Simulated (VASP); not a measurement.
## NiI2: what each functional gives, and what it costs

Aim: the band gap of NiI2 at many levels of theory on one cell, with the cost of each. The levels: LDA, PBEsol, r2SCAN and TB-mBJ. The start is a cell from a database of measured crystal structures.

Calculated with VASP 6.6.1; PBEsol, DFT+U (Ni d 4 eV), spin-polarised from a ferromagnetic start (one magnetic atom a cell); plane waves and PAW (Ni, I), in the first sound run; inputs show where later runs differ.

The database entry behind the starting cell differs from later determinations by our own check (c about 0.7 % short), so it need not match the best structure at ambient conditions.

## Step 1: Set-up

It takes space group R-3m (No. 166, trigonal). The conventional cell has a = 3.903 Å, b = 3.903 Å, c = 19.670 Å, α = 90.00°, β = 90.00°, γ = 120.00°. Nearest to Ni lie 6 I at 2.79 Å. Nearest to I lie 3 Ni at 2.79 Å. Farther neighbours and most contacts between anions are not listed.

## Step 2: Magnetic order: ferromagnetic

The properties of a magnet depend on its order, so a few collinear patterns are compared first on the cell as listed, beginning with all moments parallel. PBEsol restores the gradient expansion of exchange and is tuned for the cells of solids. A Hubbard U penalises fractional filling of the localised shell, which semilocal functionals favour.

File INCAR:

```
SYSTEM = NiI2
PREC = Accurate
ENCUT = 400
EDIFF = 1E-06
NELM = 100
ISMEAR = -1
SIGMA = 0.05
LREAL = .FALSE.
ALGO = Normal
GGA = PS
NBANDS = 20
ISPIN = 2
MAGMOM = 1 0 0
LDAU = .TRUE.
LDAUTYPE = 2
LDAUL = 2 -1
LDAUU = 4 0
LDAUJ = 0 0
LDAUPRINT = 1
LASPH = .TRUE.
LMAXMIX = 4
LORBIT = 11
LWAVE = .FALSE.
LCHARG = .FALSE.
KPAR = 8
ISIF = 2
```

File POSCAR:

```
NiI2
1.0
    1.9515000000      1.1266990503      6.5566666667
   -1.9515000000      1.1266990503      6.5566666667
    0.0000000000     -2.2533981006      6.5566666667
Ni I
1 2
Direct
    0.0000000000      0.0000000000      0.0000000000
    0.2500000000      0.2500000000      0.2500000000
    0.7500000000      0.7500000000      0.7500000000
```

File KPOINTS:

```
Automatic mesh
0
Gamma
7 7 7
0 0 0
```

PAW data sets: Ni and I (PBE family, release 64).

Launch:

```sh
$ mpirun -np 8 vasp_std
```

The program printed:

```text
[banner, memory and clock lines left out]
running    8 mpi-ranks, on    1 nodes
 distrk:  each k-point on    1 cores,    8 groups
 distr:  one band on    1 cores,    1 groups

 POSCAR found type information on POSCAR NiI
 POSCAR found :  2 types and       3 ions
|                                                                             |
|           W    W    AA    RRRRR   N    N  II  N    N   GGGG   !!!           |
|           W    W   A  A   R    R  NN   N  II  NN   N  G    G  !!!           |
|           W    W  A    A  R    R  N N  N  II  N N  N  G       !!!           |
|           W WW W  AAAAAA  RRRRR   N  N N  II  N  N N  G  GGG   !            |
|           WW  WW  A    A  R   R   N   NN  II  N   NN  G    G                |
|           W    W  A    A  R    R  N    N  II  N    N   GGGG   !!!           |
|                                                                             |
|     For optimal performance we recommend to set                             |
|       NCORE = 2 up to number-of-cores-per-socket                            |
|     NCORE specifies how many cores store one orbital (NPAR=cpu/NCORE).      |
|     This setting can greatly improve the performance of VASP for DFT.       |
|     The default, NCORE=1 might be grossly inefficient on modern             |
|     multi-core architectures or massively parallel machines. Do your        |
|     Unfortunately you need to use the default for GW and RPA                |
|     calculations (for HF NCORE is supported but not extensively tested      |
|     yet).                                                                   |
|                                                                             |

|                                                                             |
|               ----> ADVICE to this user running VASP <----                  |
|                                                                             |
|     You enforced a specific xc type in the INCAR file but a different       |
|     [... a line on the potential file left out ...]
|     I HOPE YOU KNOW WHAT YOU ARE DOING!                                     |
|                                                                             |

 LDA part: xc-table for (Slater+PW92), standard interpolation
 POSCAR, INCAR and KPOINTS ok, starting setup
 FFT: planning ... GRIDC
 FFT: planning ... GRID_SOFT
 FFT: planning ... GRID
 WAVECAR not read
 entering main loop
       N       E                     dE             d eps       ncg     rms          rms(c)
DAV:   1     0.128495469280E+03    0.12850E+03   -0.82117E+03  3560   0.852E+02
DAV:   2     0.303121743298E+01   -0.12546E+03   -0.11986E+03  3852   0.203E+02
DAV:   3    -0.719252404142E+01   -0.10224E+02   -0.10051E+02  4392   0.671E+01
DAV:   4    -0.744474215125E+01   -0.25222E+00   -0.25207E+00  4756   0.105E+01
DAV:   5    -0.744787707960E+01   -0.31349E-02   -0.31348E-02  4328   0.116E+00    0.103E+01
DAV:   6    -0.792181834105E+01   -0.47394E+00   -0.95023E+00  4040   0.593E+01    0.878E+00
DAV:   7    -0.803849115660E+01   -0.11667E+00   -0.12702E+00  4464   0.227E+01    0.402E+00
DAV:   8    -0.815492358978E+01   -0.11643E+00   -0.22896E-01  4860   0.356E+00    0.253E+00
DAV:   9    -0.817083552325E+01   -0.15912E-01   -0.10746E-01  4272   0.909E+00    0.846E-01
DAV:  10    -0.817871021624E+01   -0.78747E-02   -0.38206E-02  4068   0.167E+00    0.368E-01
DAV:  11    -0.817805108649E+01    0.65913E-03   -0.88713E-03  4112   0.162E+00    0.152E-01
DAV:  12    -0.817822576730E+01   -0.17468E-03   -0.93676E-04  4264   0.345E-01    0.660E-02
DAV:  13    -0.817827909767E+01   -0.53330E-04   -0.98417E-05  5232   0.168E-01    0.350E-02
DAV:  14    -0.817829032432E+01   -0.11227E-04   -0.32779E-05  5096   0.473E-02    0.199E-02
DAV:  15    -0.817829702076E+01   -0.66964E-05   -0.11511E-05  4708   0.612E-02    0.565E-03
DAV:  16    -0.817829783093E+01   -0.81017E-06   -0.59532E-06  3584   0.209E-02
   1 F= -.81782978E+01 E0= -.81782821E+01  d E =-.313958E-04  mag=     2.0001
```

Wall time 34 s (8 MPI ranks of AMD EPYC 9R45, shared host); peak memory 3.5 GiB.

The logs omit lines about the potential files and the build; timing stands in the text.

From OUTCAR (step 2):

```text
ion  position               nearest neighbor table
   1  0.000  0.000  0.000-   3 2.79   2 2.79   3 2.79   3 2.79   2 2.79   2 2.79
   2  0.250  0.250  0.250-   1 2.79   1 2.79   1 2.79
   3  0.750  0.750  0.750-   1 2.79   1 2.79   1 2.79

  LATTYP: Found a trigonal (rhomboedric) cell.
 ALAT       =     6.9330859491
 COS(alpha) =     0.8415420845

 Subroutine GETGRP returns: Found 12 space group operations
 (whereof 12 operations were pure point group operations)

The static configuration has the point symmetry D_3d.

 Found     44 irreducible k-points:

   k-points           NKPTS =     44   k-points in BZ     NKDIM =     44   number of bands    NBANDS=     20

   dimension x,y,z NGX =    48 NGY =   48 NGZ =   48
   dimension x,y,z NGXF=    96 NGYF=   96 NGZF=   96

   ENCUT  =  400.0 eV  29.40 Ry    5.42 a.u.  11.31 11.31 11.31*2*pi/ulx,y,z

   NELECT =      24.0000    total number of electrons

 k-points in reciprocal lattice and weights: Automatic mesh
   0.00000000  0.00000000  0.00000000       0.003
   0.14285714  0.00000000  0.00000000       0.017
   0.28571429  0.00000000  0.00000000       0.017
   0.42857143  0.00000000  0.00000000       0.017
   0.14285714  0.14285714  0.00000000       0.017
   0.28571429  0.14285714 -0.00000000       0.035
   0.42857143  0.14285714  0.00000000       0.035
  -0.42857143  0.14285714 -0.00000000       0.035
  -0.28571429  0.14285714 -0.00000000       0.035
[...]
0.42857143  0.42857143  0.42857143       0.006
  -0.42857143  0.42857143  0.42857143       0.017

atom =   1  type =  1  l = 2

 onsite density matrix

spin component  1

  0.9669  0.0000 -0.0000  0.0122  0.0000
  0.0000  0.9774 -0.0000 -0.0000  0.0122
 -0.0000 -0.0000  0.9593  0.0000 -0.0000
  0.0122 -0.0000  0.0000  0.9774  0.0000
  0.0000  0.0122 -0.0000  0.0000  0.9669

spin component  2

  0.7418  0.0000  0.0000 -0.3142 -0.0000
  0.0000  0.4838  0.0000 -0.0000 -0.3142
  0.0000  0.0000  0.9528  0.0000 -0.0000
 -0.3142 -0.0000  0.0000  0.4838  0.0000
 -0.0000 -0.3142 -0.0000  0.0000  0.7418

 occupancies and eigenvectors

  o =  0.2731  v =  0.0000  0.0000  0.0000  0.0000  0.0000  0.0000 -0.8306 -0.0000 -0.0000 -0.5568      0.0000  0.0000  0.0000  0.0000  0.0000  0.0000  0.0000  0.0000  0.0000  0.0000
  o =  0.2731  v =  0.0000  0.0000  0.0000  0.0000  0.0000 -0.5568  0.0000  0.0000 -0.8306 -0.0000      0.0000  0.0000  0.0000  0.0000  0.0000  0.0000  0.0000  0.0000  0.0000  0.0000
  o =  0.9525  v =  0.0000  0.0000  0.0000  0.0000  0.0000  0.0000 -0.5568  0.0000 -0.0000  0.8306      0.0000  0.0000  0.0000  0.0000  0.0000  0.0000  0.0000  0.0000  0.0000  0.0000
  o =  0.9525  v =  0.0000  0.0000  0.0000  0.0000  0.0000 -0.8306  0.0000 -0.0000  0.5568  0.0000      0.0000  0.0000  0.0000  0.0000  0.0000  0.0000  0.0000  0.0000  0.0000  0.0000
  o =  0.9528  v =  0.0000  0.0000  0.0000  0.0000  0.0000  0.0000 -0.0000 -1.0000 -0.0000  0.0000      0.0000  0.0000  0.0000  0.0000  0.0000  0.0000  0.0000  0.0000  0.0000  0.0000
  o =  0.9589  v =  0.0000 -0.5499  0.0000 -0.0000  0.8352  0.0000  0.0000  0.0000  0.0000  0.0000      0.0000  0.0000  0.0000  0.0000  0.0000  0.0000  0.0000  0.0000  0.0000  0.0000
  o =  0.9589  v = -0.8352  0.0000 -0.0000  0.5499  0.0000  0.0000  0.0000  0.0000  0.0000  0.0000      0.0000  0.0000  0.0000  0.0000  0.0000  0.0000  0.0000  0.0000  0.0000  0.0000
  o =  0.9593  v =  0.0000 -0.0000 -1.0000 -0.0000  0.0000  0.0000  0.0000  0.0000  0.0000  0.0000      0.0000  0.0000  0.0000  0.0000  0.0000  0.0000  0.0000  0.0000  0.0000  0.0000
  o =  0.9854  v =  0.0000 -0.8352  0.0000  0.0000 -0.5499  0.0000  0.0000  0.0000  0.0000  0.0000      0.0000  0.0000  0.0000  0.0000  0.0000  0.0000  0.0000  0.0000  0.0000  0.0000
  o =  0.9854  v = -0.5499  0.0000  0.0000 -0.8352 -0.0000  0.0000  0.0000  0.0000  0.0000  0.0000      0.0000  0.0000  0.0000  0.0000  0.0000  0.0000  0.0000  0.0000  0.0000  0.0000

 average (electrostatic) potential at core
       1 -86.7697       2 -90.7883       3 -90.7883

 E-fermi :   4.9438

 spin component 1
 k-point     1 :       0.0000    0.0000    0.0000
  band No.  band energies     occupation
    ...
      9       4.1019      1.00000
     10       4.2655      1.00000
     11       4.2655      1.00000
     12       4.3954      0.99998
     13       4.3954      0.99998
     14       8.1361      0.00000
     15       9.2196      0.00000
     16      11.1015      0.00000
     17      11.1015      0.00000
     18      12.7055      0.00000
    ...

 k-point     2 :       0.1429    0.0000    0.0000
  band No.  band energies     occupation
    ...
      9       3.1309      1.00000
     10       3.4910      1.00000
     11       3.9428      1.00000
     12       4.1346      1.00000
     13       4.3011      1.00000
     14       8.9287      0.00000
     15       9.8866      0.00000
     16      10.7478      0.00000
     17      11.6086      0.00000
     18      12.1155      0.00000
    ...

 k-point     3 :       0.2857    0.0000    0.0000
  band No.  band energies     occupation
    ...
      9       1.7090      1.00000
     10       2.1486      1.00000
     11       3.3679      1.00000
     12       3.8551      1.00000
     13       4.0488      1.00000
     14       8.5093      0.00000
     15      10.1455      0.00000
     16      11.1933      0.00000
     17      11.8063      0.00000
     18      12.3529      0.00000
    ...

 k-point     4 :       0.4286    0.0000    0.0000
  band No.  band energies     occupation
    ...
      9       1.0819      1.00000
     10       1.9463      1.00000
     11       2.9556      1.00000
     12       3.2245      1.00000
     13       3.8653      1.00000
     14       7.9844      0.00000
     15       9.4880      0.00000
     16      11.0580      0.00000
     17      11.6391      0.00000
     18      12.4818      0.00000
    ...

 k-point     5 :       0.1429    0.1429    0.0000
  band No.  band energies     occupation
    ...
      9       3.0811      1.00000
     10       3.4134      1.00000
     11       3.8497      1.00000
     12       4.2194      1.00000
     13       4.4109      0.99998
     14       8.9213      0.00000
     15       9.7957      0.00000
     16      10.7158      0.00000
     17      11.6697      0.00000
     18      12.4187      0.00000
    ...

 k-point     6 :       0.2857    0.1429   -0.0000
  band No.  band energies     occupation
    ...
      9       2.1828      1.00000
     10       2.3494      1.00000
     11       3.4122      1.00000
     12       3.7132      1.00000
     13       4.2676      1.00000
     14       9.0756      0.00000
     15      10.4873      0.00000
     16      11.0096      0.00000
     17      11.7304      0.00000
     18      11.8844      0.00000
    ...

  Total       -0.9675500     -0.9675500     -1.9999465      0.0000000     -0.0000000     -0.0000000
  in kB      -17.9214511    -17.9214511    -37.0440211      0.0000000     -0.0000000     -0.0000000
  external PRESSURE =     -24.2956411 kB  Pullay stress =       0.0000000 kB

  energy-cutoff  :      400.00
  volume of cell :       86.50
      direct lattice vectors                 reciprocal lattice vectors
     1.951500000  1.126699050  6.556666667     0.256213169  0.147924742  0.050838841
    -1.951500000  1.126699050  6.556666667    -0.256213169  0.147924742  0.050838841
     0.000000000 -2.253398101  6.556666667     0.000000000 -0.295849485  0.050838841

 POSITION                                       TOTAL-FORCE (eV/Angst)
 -----------------------------------------------------------------------------------
      0.00000      0.00000      0.00000         0.000000     -0.000000      0.000000
      0.00000      0.00000      4.91750         0.000000      0.000000      0.839752
      0.00000      0.00000     14.75250         0.000000     -0.000000     -0.839752
 -----------------------------------------------------------------------------------
    total drift:                               -0.000000      0.000000      0.000000

  FREE ENERGIE OF THE ION-ELECTRON SYSTEM (eV)
  ---------------------------------------------------
  free  energy   TOTEN  =        -8.1782978309 eV

  energy  without entropy=       -8.1782664351  energy(sigma->0) =       -8.17828213

 total charge
# of ion       s       p       d       tot
------------------------------------------
    1        0.331   0.299   8.232   8.862
    2        1.513   2.737   0.024   4.274
    3        1.513   2.737   0.024   4.274
--------------------------------------------------
tot          3.358   5.773   8.279  17.410

 magnetization (x)
# of ion       s       p       d       tot
------------------------------------------
    1        0.003   0.001   1.444   1.448
    2        0.010   0.175   0.001   0.186
    3        0.010   0.175   0.001   0.186
--------------------------------------------------
tot          0.023   0.352   1.446   1.821

[... 6 further parts left out ...]
```

The gap is read on the k-mesh alone, so it is an upper bound where the band edges lie off the mesh. Direct gaps are counted within one spin. The valence top and the conduction bottom belong to opposite spins. The PAW data sets were made with PBE, which is usual practice but a small mismatch for other functionals. At this level the cell is under a tension of 2.4 GPa, so at these settings it is away from equilibrium.

This step gave:

* SCF cycles: 16
* electrons: 24
* bands: 20
* irreducible k-points: 44
* symmetry operations: 12
* free energy (TOTEN): -8.178 eV
* Fermi energy: 4.944 eV
* pressure: -2.430 GPa
* moment of the cell, from the last line of the log: 2.000 μB
* metallic: no
* valence top at k: 0.4286, 0.4286, 0.4286
* conduction bottom at k: -0.2857, 0.2857, 0
* least direct gap on the k-mesh, within one spin: 1.450 eV
* gap on the k-mesh: 0.7438 eV

Spin moment in the PAW sphere by atom:

```tsv
atom	spin moment in the PAW sphere (μB)
Ni1	1.45
I2	0.19
I3	0.19
```

Force by atom:

```tsv
atom	x (eV/Å)	y (eV/Å)	z (eV/Å)	size
Ni1	0.000	0.000	0.000	0.000
I2	0.000	0.000	0.840	0.840
I3	0.000	0.000	-0.840	0.840
```

The run ends ferromagnetic with a largest moment of 1.45 μB, and the mesh shows a gap of 0.74 eV.

(Continued in part 2 of 6.)

[Lines on the potential files, build, host, timing and source positions are cut from VASP's logs without a mark.]

[Logs are printed without paths, hosts, clocks, repeated set-up lines and the standing remarks that a program may print on its own settings, such as how far it seeks lower states.]

[Hosts, paths, dates, database ids (printed as entryN), source tags and the programs' standing remarks are cut or masked in the printed files.]

[A measured line is paired with the nearest computed mode of its activity, which favours agreement.]

[In band tables of VASP the shares of atoms and orbitals are scaled to a sum of 1 inside the atoms' spheres.]
